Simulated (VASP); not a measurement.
# YAu (Pm-3m) in VASP: notebook

The runs below take YAu through single point, with PBEsol.

Everything below comes from runs of VASP 6.6.1. Logs are shortened: lines on timing, memory, paths and dates and some standing lists are left out, and cuts for length are marked.

## 1. The cell of the first run

Symmetry: Pm-3m, No. 221, cubic system. Conventional cell: a = 3.486 Å, b = 3.486 Å, c = 3.486 Å, α = 90.00°, β = 90.00°, γ = 90.00°. Within 4.0 Å of Y (site symmetry m-3m) lie 8 Au at 3.02 Å and 6 Y at 3.49 Å. Au (site symmetry m-3m) has 8 Y at 3.02 Å and 6 Au at 3.49 Å within 4.0 Å.

## 2. Single point, PBEsol

INCAR reads:

```
PREC = Accurate
ENCUT = 520
EDIFF = 1E-6
ISMEAR = -1
SIGMA = 0.1
LREAL = F
LASPH = T
NELM = 80
ALGO = Normal
ISIF = 2
LWAVE = F
LCHARG = F
GGA = PS
NBANDS = 18
```

KPOINTS reads:

```
Automatic mesh
0
Gamma
  8 8 8
```

POSCAR reads:

```
YAu
1.0
    3.4863469609      0.0000000000      0.0000000000
    0.0000000000      3.4863469609      0.0000000000
    0.0000000000      0.0000000000      3.4863469609
Y Au
1 1
Direct
    0.5000000000      0.5000000000      0.5000000000
    0.0000000000      0.0000000000      0.0000000000
```

Potentials or basis: VASP PAW PBE potentials, release 64 (Y_sv, Au).

Command:

```
$ cat potpaw_PBE.64/Y_sv/POTCAR potpaw_PBE.64/Au/POTCAR > POTCAR
$ mpirun -np 1 vasp_std > vasp.out
```

OUTCAR:

```text
PREC = Accurate
   ENCUT = 520
   EDIFF = 1E-6
   ISMEAR = -1
   LREAL = F
   LASPH = T
   NELM = 80
   ISIF = 2
   GGA = PS

 ion  position               nearest neighbor table
   1  0.500  0.500  0.500-   2 3.02   2 3.02   2 3.02   2 3.02   2 3.02   2 3.02   2 3.02   2 3.02

   2  0.000  0.000  0.000-   1 3.02   1 3.02   1 3.02   1 3.02   1 3.02   1 3.02   1 3.02   1 3.02

  LATTYP: Found a simple cubic cell.
 ALAT       =     3.4863469609

  Lattice vectors:

 A1 = (   3.4863469609,   0.0000000000,   0.0000000000)
 A2 = (   0.0000000000,   3.4863469609,   0.0000000000)
 A3 = (   0.0000000000,   0.0000000000,   3.4863469609)

Analysis of symmetry for initial positions (statically):
=====================================================================
 Subroutine PRICEL returns:
 Original cell was already a primitive cell.

 Routine SETGRP: Setting up the symmetry group for a
 simple cubic supercell.

 Subroutine GETGRP returns: Found 48 space group operations
 (whereof 48 operations were pure point group operations)
 out of a pool of 48 trial point group operations.

The static configuration has the point symmetry O_h .

Analysis of symmetry for dynamics (positions and initial velocities):
=====================================================================
 Subroutine PRICEL returns:
 Original cell was already a primitive cell.

 Routine SETGRP: Setting up the symmetry group for a
 simple cubic supercell.

 Subroutine GETGRP returns: Found 48 space group operations
 (whereof 48 operations were pure point group operations)
 out of a pool of 48 trial point group operations.

The dynamic configuration has the point symmetry O_h .

 Subroutine INISYM returns: Found 48 space group operations
 (whereof 48 operations are pure point group operations),
 and found     1 'primitive' translations

----------------------------------------------------------------------------------------

                                     Primitive cell

  volume of cell :      42.3752

  direct lattice vectors                    reciprocal lattice vectors
     3.486346961  0.000000000  0.000000000     0.286833184  0.000000000  0.000000000
     0.000000000  3.486346961  0.000000000     0.000000000  0.286833184  0.000000000
     0.000000000  0.000000000  3.486346961     0.000000000  0.000000000  0.286833184

  length of vectors
     3.486346961  3.486346961  3.486346961     0.286833184  0.286833184  0.286833184

  position of ions in fractional coordinates (direct lattice)
     0.500000000  0.500000000  0.500000000
     0.000000000  0.000000000  0.000000000

  ion indices of the primitive-cell ions
   primitive index   ion index
                 1           1
                 2           2

----------------------------------------------------------------------------------------

 KPOINTS: Automatic mesh

Automatic generation of k-mesh.
 Grid dimensions read from file:
 generate k-points for:    8    8    8

 Generating k-lattice:

  Cartesian coordinates                     Fractional coordinates (reciprocal lattice)
     0.035854148  0.000000000  0.000000000     0.125000000  0.000000000  0.000000000
     0.000000000  0.035854148  0.000000000     0.000000000  0.125000000  0.000000000
     0.000000000  0.000000000  0.035854148     0.000000000  0.000000000  0.125000000

  Length of vectors
     0.035854148  0.035854148  0.035854148

  Shift w.r.t. Gamma in fractional coordinates (k-lattice)
     0.000000000  0.000000000  0.000000000

 Subroutine IBZKPT returns following result:
 ===========================================

 Found     35 irreducible k-points:

 Following reciprocal coordinates:
            Coordinates               Weight
  0.000000  0.000000  0.000000      1.000000
  0.125000  0.000000  0.000000      6.000000
  0.250000  0.000000  0.000000      6.000000
  0.375000  0.000000  0.000000      6.000000
  0.500000  0.000000  0.000000      3.000000
  0.125000  0.125000  0.000000     12.000000
[... 16 lines left out ...]
  0.375000  0.375000  0.125000     24.000000
  0.500000  0.375000  0.125000     24.000000
 [... further k-points ...]
   k-points           NKPTS =     35   k-points in BZ     NKDIM =     35   number of bands    NBANDS=     18
   number of dos      NEDOS =    301   number of ions     NIONS =      2
   total plane-waves  NPLWV =  21952
   dimension x,y,z NGX =    28 NGY =   28 NGZ =   28
   dimension x,y,z NGXF=    56 NGYF=   56 NGZF=   56
   ions per type =               1   1
   NGX,Y,Z   is equivalent  to a cutoff of  13.35, 13.35, 13.35 a.u.
   NGXF,Y,Z  is equivalent  to a cutoff of  26.70, 26.70, 26.70 a.u.
 SYSTEM =  unknown system
   PREC   = accura    normal or accurate (medium, high low for compatibility)
   ISTART =      0    job   : 0-new  1-cont  2-samecut
   ICHARG =      2    charge: 1-file 2-atom 10-const
   ISPIN  =      1    spin polarized calculation?
   LNONCOLLINEAR =      F non collinear calculations
   LSORBIT =      F    spin-orbit coupling
   LASPH  =      T    aspherical Exc in radial PAW
   ENCUT  =  520.0 eV  38.22 Ry    6.18 a.u.   6.48  6.48  6.48*2*pi/ulx,y,z
   NELM   =     80;   NELMIN=  2; NELMDL= -5     # of ELM steps
   EDIFF  = 0.1E-05   stopping-criterion for ELM
   LREAL  =      F    real-space projection
   EDIFFG = 0.1E-04   stopping-criterion for IOM
   NSW    =      0    number of steps for IOM
   IBRION =     -1    ionic relax: 0-MD 1-quasi-New 2-CG
   NFREE  =      0    steps in history (QN), initial steepest desc. (CG)
   ISIF   =      2    stress and relaxation
   ISYM   =      2    0-nonsym 1-usesym 2-fastsym
   POTIM  = 0.5000    time-step for ionic-motion
   TEBEG  =    0.0;   TEEND  =   0.0 temperature during run
   PSTRESS=    0.0 pullay stress
   NELECT =      22.0000    total number of electrons
   NUPDOWN=      -1.0000    fix difference up-down
   EMIN   =  10.00;   EMAX   =-10.00  energy-range for DOS
   EFERMI =   0.00;   METHOD = LEGACY
   ISMEAR =    -1;   SIGMA  =   0.10  broadening in eV -4-tet -1-fermi 0-gaus
   EFERMI_NEDOS =   21; number of points for ismear=-14 and -15
   IALGO  =     38    algorithm
   IMIX   =      4    mixing-type and parameters
     AMIX     =   0.40;   BMIX     =  1.00
     AMIX_MAG =   1.60;   BMIX_MAG =  1.00
  volume/ion in A,a.u.               =      21.19       142.98
  Fermi-wavevector in a.u.,A,eV,Ry     =   1.315765  2.486436 23.554930  1.731239
  Thomas-Fermi vector in A             =   2.445925
   LORBIT       =      0    0 simple, 1 ext, 2 COOP (PROOUT), +10 PAW based schemes
   GGA     = PS    functional components
   LHFCALC =     F    Hartree Fock is set to
   AEXX    =    0.0000 exact exchange contribution
   IVDW    =     0    specifies the selected vdW correction
   LEPSILON=     F    determine dielectric tensor
   LRPA    =     F    only Hartree local field effects (RPA)
 non-spin polarized calculation
  energy-cutoff  :      520.00
  volume of cell :       42.38
 maximum number of plane-waves:      1189
 NGX is ok and might be reduce to    28
   NGX = 13   NGY = 13   NGZ = 13

 number of electron      22.0000001 magnetization

 Free energy of the ion-electron system (eV)
  ---------------------------------------------------
  ext. energy  EPLUGINS =         0.00000000
  ---------------------------------------------------
  free energy    TOTEN  =       -12.47640175 eV

  energy without entropy =      -12.43548585  energy(sigma->0) =      -12.45594380

 E-fermi :   6.8763     XC(G=0): -11.5292

 val. band max:        6.8545679090   @ k =   0.2500   0.2500   0.0000
 cond. band min:       6.8905298086   @ k =   0.5000   0.5000   0.5000
 fundamental gap:      0.0359618995
 Fermi energy:         6.8763032237

 k-point     1 :       0.0000    0.0000    0.0000
  band No.  band energies     occupation
      1     -35.9275      2.00000
      2     -15.7912      2.00000
      3     -15.7912      2.00000
      4     -15.7912      2.00000
      5      -1.1313      2.00000
      6       0.7537      2.00000
[... 10 lines left out ...]
     17      12.7771      0.00000
     18      12.7771      0.00000

 k-point     2 :       0.1250    0.0000    0.0000
  band No.  band energies     occupation
      1     -35.9224      2.00000
      2     -15.8626      2.00000
      3     -15.7872      2.00000
      4     -15.7872      2.00000
      5      -0.8530      2.00000
      6       0.8193      2.00000
[... 10 lines left out ...]
     17      14.1755      0.00000
     18      14.1755      0.00000

 k-point     3 :       0.2500    0.0000    0.0000
  band No.  band energies     occupation
      1     -35.9101      2.00000
      2     -16.0304      2.00000
      3     -15.7774      2.00000
      4     -15.7774      2.00000
      5      -0.0954      2.00000
      6       0.9878      2.00000
[... 10 lines left out ...]
     17      16.1828      0.00000
     18      16.1828      0.00000

 k-point     4 :       0.3750    0.0000    0.0000
  band No.  band energies     occupation
      1     -35.8977      2.00000
      2     -16.1921      2.00000
      3     -15.7675      2.00000
      4     -15.7675      2.00000
      5       0.7775      2.00000
      6       1.1743      2.00000
[... 375 lines left out ...]
      4     -15.8004      2.00000
      5       1.0788      2.00000
      6       1.2226      2.00000
[... 10 lines left out ...]
     17      14.7690      0.00000
     18      16.4353      0.00000

 k-point    23 :       0.3750    0.3750    0.1250
  band No.  band energies     occupation
      1     -35.8662      2.00000
      2     -16.1194      2.00000
      3     -16.1055      2.00000
      4     -15.7905      2.00000
      5       0.8974      2.00000
      6       1.0977      2.00000
[... 10 lines left out ...]
     17      13.6872      0.00000
     18      16.0836      0.00000

 k-point    24 :       0.5000    0.3750    0.1250
  band No.  band energies     occupation
      1     -35.8616      2.00000
      2     -16.1704      2.00000
      3     -16.1009      2.00000
      4     -15.7837      2.00000
      5       0.8721      2.00000
      6       0.9849      2.00000
[... 10 lines left out ...]
     17      13.4824      0.00000
     18      15.6921      0.00000

 [... further k-points ...]

------------------------ aborting loop because EDIFF is reached ----------------------------------------

  FORCE on cell =-STRESS in cart. coord.  units (eV):
  Direction    XX          YY          ZZ          XY          YZ          ZX
  --------------------------------------------------------------------------------------
  -------------------------------------------------------------------------------------
  Total        1.4308338      1.4308338      1.4308338      0.0000000      0.0000000      0.0000000
  in kB       54.0988408     54.0988408     54.0988408      0.0000000      0.0000000      0.0000000
  external PRESSURE =      54.0988408 kB  Pullay stress =       0.0000000 kB

 VOLUME and BASIS-vectors are now :
 -----------------------------------------------------------------------------
  energy-cutoff  :      520.00
  volume of cell :       42.38
      direct lattice vectors                 reciprocal lattice vectors
     3.486346961  0.000000000  0.000000000     0.286833184  0.000000000  0.000000000
     0.000000000  3.486346961  0.000000000     0.000000000  0.286833184  0.000000000
     0.000000000  0.000000000  3.486346961     0.000000000  0.000000000  0.286833184

 POSITION                                       TOTAL-FORCE (eV/Angst)
 -----------------------------------------------------------------------------------
      1.74317      1.74317      1.74317         0.000000      0.000000      0.000000
      0.00000      0.00000      0.00000         0.000000      0.000000      0.000000
 -----------------------------------------------------------------------------------
    total drift:                               -0.000000      0.000000      0.000000

  FREE ENERGIE OF THE ION-ELECTRON SYSTEM (eV)
  ---------------------------------------------------
  free  energy   TOTEN  =       -12.4764017496 eV

  energy  without entropy=      -12.4354858538  energy(sigma->0) =      -12.45594380
```

It took 39 s on 1 thread of Intel Xeon 8259CL, shared host; peak memory 0.19 GiB.

What came out:

```yaml
Free_energy: -12.4764 eV
Pressure: 5.4 GPa
Band_gap_on_the_k_mesh: zero (bands 11 and 12 overlap by 2.94 eV)
```

Levels at points of the mesh, in eV from the Fermi level:
| k point | band 9 | band 10 | band 11 | band 12 | band 13 | band 14 |
| --- | --- | --- | --- | --- | --- | --- |
| (0.00, 0.00, 0.00) | -4.72 | -4.72 | 0.88 | 0.88 | 4.75 | 4.75 |
| (0.50, 0.00, 0.00) | -4.54 | -3.59 | -3.07 | -0.20 | 1.32 | 1.32 |
| (0.50, 0.50, 0.00) | -3.94 | -2.92 | 0.21 | 0.21 | 1.47 | 3.99 |
| (0.50, 0.50, 0.50) | -3.91 | -2.05 | -2.05 | -2.05 | 0.01 | 5.81 |

Caveat: the cell stands under pressure; the PAW data sets were made with another functional, which shifts forces and pressure a little; spin-orbit coupling is left out, which moves the levels of the heavy elements.

## 3. Single point, PBEsol

This run uses another cell than the first one, of 21.86 Å³/atom.

INCAR reads:

```
SYSTEM = YAu
PREC = Accurate
ENCUT = 520
EDIFF = 1E-6
ISMEAR = -1
SIGMA = 0.1
LREAL = .False.
LASPH = .True.
NELM = 100
ALGO = Normal
ISIF = 2
LWAVE = .False.
LCHARG = .False.
GGA = PS
NBANDS = 18
```

KPOINTS reads:

```
Automatic mesh
0
Gamma
  8 8 8
  0 0 0
```

POSCAR reads:

```
YAu
1.0
    3.5230480470      0.0000000000      0.0000000000
    0.0000000000      3.5230480470      0.0000000000
    0.0000000000      0.0000000000      3.5230480470
Y Au
1 1
Direct
    0.5000000000      0.5000000000      0.5000000000
    0.0000000000      0.0000000000      0.0000000000
```

Potentials or basis: VASP PAW PBE potentials, release 64 (Y_sv, Au).

Command:

```
$ cat potpaw_PBE.64/Y_sv/POTCAR potpaw_PBE.64/Au/POTCAR > POTCAR
$ mpirun -np 1 vasp_std > vasp.out
```

Run time: 48 s. Hardware: 1 thread of Intel Xeon 8259CL, shared host; peak memory 0.18 GiB.

It converged, with:

```
Free energy            : -12.5073 eV
Pressure               : 1.9 GPa
Band gap on the k mesh : zero (bands 11 and 12 overlap by 2.81 eV)
```

Levels at points of the mesh, in eV from the Fermi level:
| k point | band 8 | band 9 | band 10 | band 11 | band 12 | band 13 | band 14 | band 15 |
| --- | --- | --- | --- | --- | --- | --- | --- | --- |
| (0.00, 0.00, 0.00) | -4.62 | -4.62 | -4.62 | 0.86 | 0.86 | 4.59 | 4.59 | 4.59 |
| (0.50, 0.00, 0.00) | -4.78 | -4.44 | -3.52 | -3.05 | -0.14 | 1.32 | 1.32 | 4.01 |
| (0.50, 0.50, 0.00) | -5.20 | -3.87 | -2.89 | 0.17 | 0.17 | 1.41 | 3.85 | 3.85 |
| (0.50, 0.50, 0.50) | -3.84 | -3.84 | -1.94 | -1.94 | -1.94 | -0.05 | 5.61 | 5.61 |

Caveat: the PAW data sets were made with another functional, which shifts forces and pressure a little; spin-orbit coupling is left out, which moves the levels of the heavy elements.

(Continued in part 2 of 2.)

The gap in the log of VASP goes by the Fermi energy; the results here count the filled bands.